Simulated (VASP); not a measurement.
# Y2H2C (P-3m1) in VASP: a series of runs, part 2 of 3

VASP 6.6.1.

## 4. Single point, PBEsol (strain -0.040 along x and y, +0.080 along z)

INCAR reads:

```
SYSTEM = Y2H2C
PREC = Accurate ; ENCUT = 520
EDIFF = 1E-6 ; ISMEAR = 0
SIGMA = 0.15 ; LREAL = .FALSE.
LASPH = .TRUE. ; NELM = 60
ALGO = Normal ; ISIF = 2
LWAVE = .FALSE. ; LCHARG = .FALSE.
GGA = PS ; NBANDS = 22
```

KPOINTS reads:

```
regular mesh
0
G
  18 18 8
  0 0 0
```

POSCAR reads:

```
Y2H2C
1.0
    3.5093749749      0.0000000000      0.0000000000
   -1.7546874874      3.0392078797      0.0000000000
    0.0000000000      0.0000000000      6.4770840000
Y H C
2 2 1
Direct
    0.3333333333      0.6666666667      0.2265000000
    0.6666666667      0.3333333333      0.7735000000
    0.3333333333      0.6666666667      0.6070000000
    0.6666666667      0.3333333333      0.3930000000
    0.0000000000      0.0000000000      0.0000000000
```

Potentials or basis: VASP PAW PBE potentials, release 64 (Y_sv, H, C).

The run is started by

```sh
> cat potpaw_PBE.64/Y_sv/POTCAR potpaw_PBE.64/H/POTCAR potpaw_PBE.64/C/POTCAR > POTCAR
> mpirun -np 1 vasp_std > vasp.out
```

OUTCAR:

```text
SYSTEM = Y2H2C
   PREC = Accurate
   ENCUT = 520
   EDIFF = 1E-6
   ISMEAR = 0
   LREAL = .FALSE.
   LASPH = .TRUE.
   NELM = 60
   ISIF = 2
   GGA = PS

 ion  position               nearest neighbor table
   1  0.333  0.667  0.227-   4 2.30   4 2.30   4 2.30   3 2.46   5 2.50   5 2.50   5 2.50   2 3.57
                             2 3.57   2 3.57   2 4.08   2 4.08   2 4.08
   2  0.667  0.333  0.773-   3 2.30   3 2.30   3 2.30   4 2.46   5 2.50   5 2.50   5 2.50   1 3.57
                             1 3.57   1 3.57   1 4.08   1 4.08   1 4.08
   3  0.333  0.667  0.607-   2 2.30   2 2.30   2 2.30   1 2.46
   4  0.667  0.333  0.393-   1 2.30   1 2.30   1 2.30   2 2.46
   5  0.000  0.000  0.000-   1 2.50   2 2.50   2 2.50   1 2.50   2 2.50   1 2.50

  LATTYP: Found a hexagonal cell.
 ALAT       =     3.5093749749
 C/A-ratio  =     1.8456517318

  Lattice vectors:

 A1 = (   3.5093749749,   0.0000000000,   0.0000000000)
 A2 = (  -1.7546874874,   3.0392078797,   0.0000000000)
 A3 = (   0.0000000000,   0.0000000000,   6.4770840000)

Analysis of symmetry for initial positions (statically):
=====================================================================
 Subroutine PRICEL returns:
 Original cell was already a primitive cell.

 Routine SETGRP: Setting up the symmetry group for a
 hexagonal supercell.

 Subroutine GETGRP returns: Found 12 space group operations
 (whereof 12 operations were pure point group operations)
 out of a pool of 24 trial point group operations.

The static configuration has the point symmetry D_3d.

Analysis of symmetry for dynamics (positions and initial velocities):
=====================================================================
 Subroutine PRICEL returns:
 Original cell was already a primitive cell.

 Routine SETGRP: Setting up the symmetry group for a
 hexagonal supercell.

 Subroutine GETGRP returns: Found 12 space group operations
 (whereof 12 operations were pure point group operations)
 out of a pool of 24 trial point group operations.

The dynamic configuration has the point symmetry D_3d.

 Subroutine INISYM returns: Found 12 space group operations
 (whereof 12 operations are pure point group operations),
 and found     1 'primitive' translations

----------------------------------------------------------------------------------------

                                     Primitive cell

  volume of cell :      69.0828

  direct lattice vectors                    reciprocal lattice vectors
     3.509374975  0.000000000  0.000000000     0.284951026  0.164516552  0.000000000
    -1.754687487  3.039207880  0.000000000     0.000000000  0.329033103  0.000000000
     0.000000000  0.000000000  6.477084000     0.000000000  0.000000000  0.154390463

  length of vectors
     3.509374975  3.509374975  6.477084000     0.329033103  0.329033103  0.154390463

  position of ions in fractional coordinates (direct lattice)
     0.333333333  0.666666667  0.226500000
     0.666666667  0.333333333  0.773500000
     0.333333333  0.666666667  0.607000000
     0.666666667  0.333333333  0.393000000
     0.000000000  0.000000000  0.000000000

  ion indices of the primitive-cell ions
   primitive index   ion index
                 1           1
                 2           2
                 3           3
                 4           4
                 5           5

[... 20 lines left out ...]

 Subroutine IBZKPT returns following result:
 ===========================================

 Found    266 irreducible k-points:

 Following reciprocal coordinates:
            Coordinates               Weight
  0.000000  0.000000  0.000000      1.000000
  0.055556 -0.000000  0.000000      6.000000
  0.111111 -0.000000  0.000000      6.000000
  0.166667 -0.000000  0.000000      6.000000
  0.222222 -0.000000  0.000000      6.000000
  0.277778 -0.000000  0.000000      6.000000
[... 16 lines left out ...]
  0.333333  0.111111  0.000000     12.000000
  0.388889  0.111111  0.000000     12.000000
 [... further k-points ...]
   k-points           NKPTS =    266   k-points in BZ     NKDIM =    266   number of bands    NBANDS=     22
   number of dos      NEDOS =    301   number of ions     NIONS =      5
   total plane-waves  NPLWV =  37632
   dimension x,y,z NGX =    28 NGY =   28 NGZ =   48
   dimension x,y,z NGXF=    56 NGYF=   56 NGZF=   96
   ions per type =               2   2   1
   NGX,Y,Z   is equivalent  to a cutoff of  13.26, 13.26, 12.32 a.u.
   NGXF,Y,Z  is equivalent  to a cutoff of  26.53, 26.53, 24.64 a.u.
 SYSTEM =  Y2H2C
   PREC   = accura    normal or accurate (medium, high low for compatibility)
   ISTART =      0    job   : 0-new  1-cont  2-samecut
   ICHARG =      2    charge: 1-file 2-atom 10-const
   ISPIN  =      1    spin polarized calculation?
   LNONCOLLINEAR =      F non collinear calculations
   LSORBIT =      F    spin-orbit coupling
   LASPH  =      T    aspherical Exc in radial PAW
   ENCUT  =  520.0 eV  38.22 Ry    6.18 a.u.   6.53  6.53 12.04*2*pi/ulx,y,z
   NELM   =     60;   NELMIN=  2; NELMDL= -5     # of ELM steps
   EDIFF  = 0.1E-05   stopping-criterion for ELM
   LREAL  =      F    real-space projection
   EDIFFG = 0.1E-04   stopping-criterion for IOM
   NSW    =      0    number of steps for IOM
   IBRION =     -1    ionic relax: 0-MD 1-quasi-New 2-CG
   NFREE  =      0    steps in history (QN), initial steepest desc. (CG)
   ISIF   =      2    stress and relaxation
   ISYM   =      2    0-nonsym 1-usesym 2-fastsym
   POTIM  = 0.5000    time-step for ionic-motion
   TEBEG  =    0.0;   TEEND  =   0.0 temperature during run
   PSTRESS=    0.0 pullay stress
   NELECT =      28.0000    total number of electrons
   NUPDOWN=      -1.0000    fix difference up-down
   EMIN   =  10.00;   EMAX   =-10.00  energy-range for DOS
   EFERMI =   0.00;   METHOD = LEGACY
   ISMEAR =     0;   SIGMA  =   0.15  broadening in eV -4-tet -1-fermi 0-gaus
   EFERMI_NEDOS =   21; number of points for ismear=-14 and -15
   IALGO  =     38    algorithm
   IMIX   =      4    mixing-type and parameters
     AMIX     =   0.40;   BMIX     =  1.00
     AMIX_MAG =   1.60;   BMIX_MAG =  1.00
  volume/ion in A,a.u.               =      13.82        93.24
  Fermi-wavevector in a.u.,A,eV,Ry     =   1.211540  2.289478 19.971014  1.467828
  Thomas-Fermi vector in A             =   2.347052
   LORBIT       =      0    0 simple, 1 ext, 2 COOP (PROOUT), +10 PAW based schemes
   GGA     = PS    functional components
   LHFCALC =     F    Hartree Fock is set to
   AEXX    =    0.0000 exact exchange contribution
   IVDW    =     0    specifies the selected vdW correction
   LEPSILON=     F    determine dielectric tensor
   LRPA    =     F    only Hartree local field effects (RPA)
 non-spin polarized calculation
 Gauss-broadening in eV      SIGMA  =   0.15
  energy-cutoff  :      520.00
  volume of cell :       69.08
 maximum number of plane-waves:      1909
 NGX is ok and might be reduce to    28
   NGX = 13   NGY = 13   NGZ = 25

 number of electron      28.0000001 magnetization

 Free energy of the ion-electron system (eV)
  ---------------------------------------------------
  ext. energy  EPLUGINS =         0.00000000
  ---------------------------------------------------
  free energy    TOTEN  =       -32.46826227 eV

  energy without entropy =      -32.44975041  energy(sigma->0) =      -32.45900634

 E-fermi :   2.9604     XC(G=0): -10.3497

 val. band max:        2.9552599332   @ k =   0.4444  -0.0000   0.2500
 cond. band min:       2.9665924689   @ k =   0.4444   0.1111   0.1250
 fundamental gap:      0.0113325356
 Fermi energy:         2.9603819928

 k-point     1 :       0.0000    0.0000    0.0000
  band No.  band energies     occupation
      1     -38.3317      2.00000
      2     -38.2858      2.00000
      3     -18.7037      2.00000
      4     -18.1871      2.00000
      5     -18.1231      2.00000
      6     -18.1231      2.00000
[... 589 lines left out ...]
     21       9.2148      0.00000
     22       9.5644      0.00000

 [... further k-points ...]
[... 5 lines left out ...]
  --------------------------------------------------------------------------------------
  -------------------------------------------------------------------------------------
  Total        1.6703823      1.6703823     -5.9818550      0.0000000     -0.0000000      0.0000000
  in kB       38.7397449     38.7397449   -138.7320336      0.0000000     -0.0000000      0.0000000
  external PRESSURE =     -20.4175146 kB  Pullay stress =       0.0000000 kB

 VOLUME and BASIS-vectors are now :
 -----------------------------------------------------------------------------
  energy-cutoff  :      520.00
  volume of cell :       69.08
      direct lattice vectors                 reciprocal lattice vectors
     3.509374975  0.000000000  0.000000000     0.284951026  0.164516552  0.000000000
    -1.754687487  3.039207880  0.000000000     0.000000000  0.329033103  0.000000000
     0.000000000  0.000000000  6.477084000     0.000000000  0.000000000  0.154390463

 POSITION                                       TOTAL-FORCE (eV/Angst)
 -----------------------------------------------------------------------------------
     -0.00000      2.02614      1.46706         0.000000      0.000000     -0.919952
      1.75469      1.01307      5.01002        -0.000000     -0.000000      0.919952
     -0.00000      2.02614      3.93159        -0.000000      0.000000      0.010205
      1.75469      1.01307      2.54549         0.000000     -0.000000     -0.010205
      0.00000      0.00000      0.00000         0.000000      0.000000     -0.000000
 -----------------------------------------------------------------------------------
    total drift:                                0.000000     -0.000000      0.000000

  FREE ENERGIE OF THE ION-ELECTRON SYSTEM (eV)
  ---------------------------------------------------
  free  energy   TOTEN  =       -32.4682622727 eV

  energy  without entropy=      -32.4497504058  energy(sigma->0) =      -32.45900634
```

It took 7.9 min on 1 thread of Intel Xeon 6975P-C (Granite Rapids), shared host; peak memory 0.52 GiB.

Results:

| Quantity | Value |
| --- | --- |
| Free energy | -32.4683 eV |
| Pressure | -2.0 GPa |
| Largest force | 0.920 eV/Å |
| Band gap on the k mesh | zero (bands 14 and 15 overlap by 0.94 eV) |

Forces on the atoms (eV/Å):
```
Y    0.000  0.000 -0.920
Y    0.000  0.000  0.920
H    0.000  0.000  0.010
H    0.000  0.000 -0.010
C    0.000  0.000  0.000
```

Caveat: the cell differs from its parent crystal (strain -0.040 along x and y, +0.080 along z); the stress differs along the axes, from -14 to 4 GPa; the PAW data sets were made with another functional, which shifts forces and pressure a little.

[end of part 2 of 3]

The gap in the log of VASP goes by the Fermi energy; the results here count the filled bands.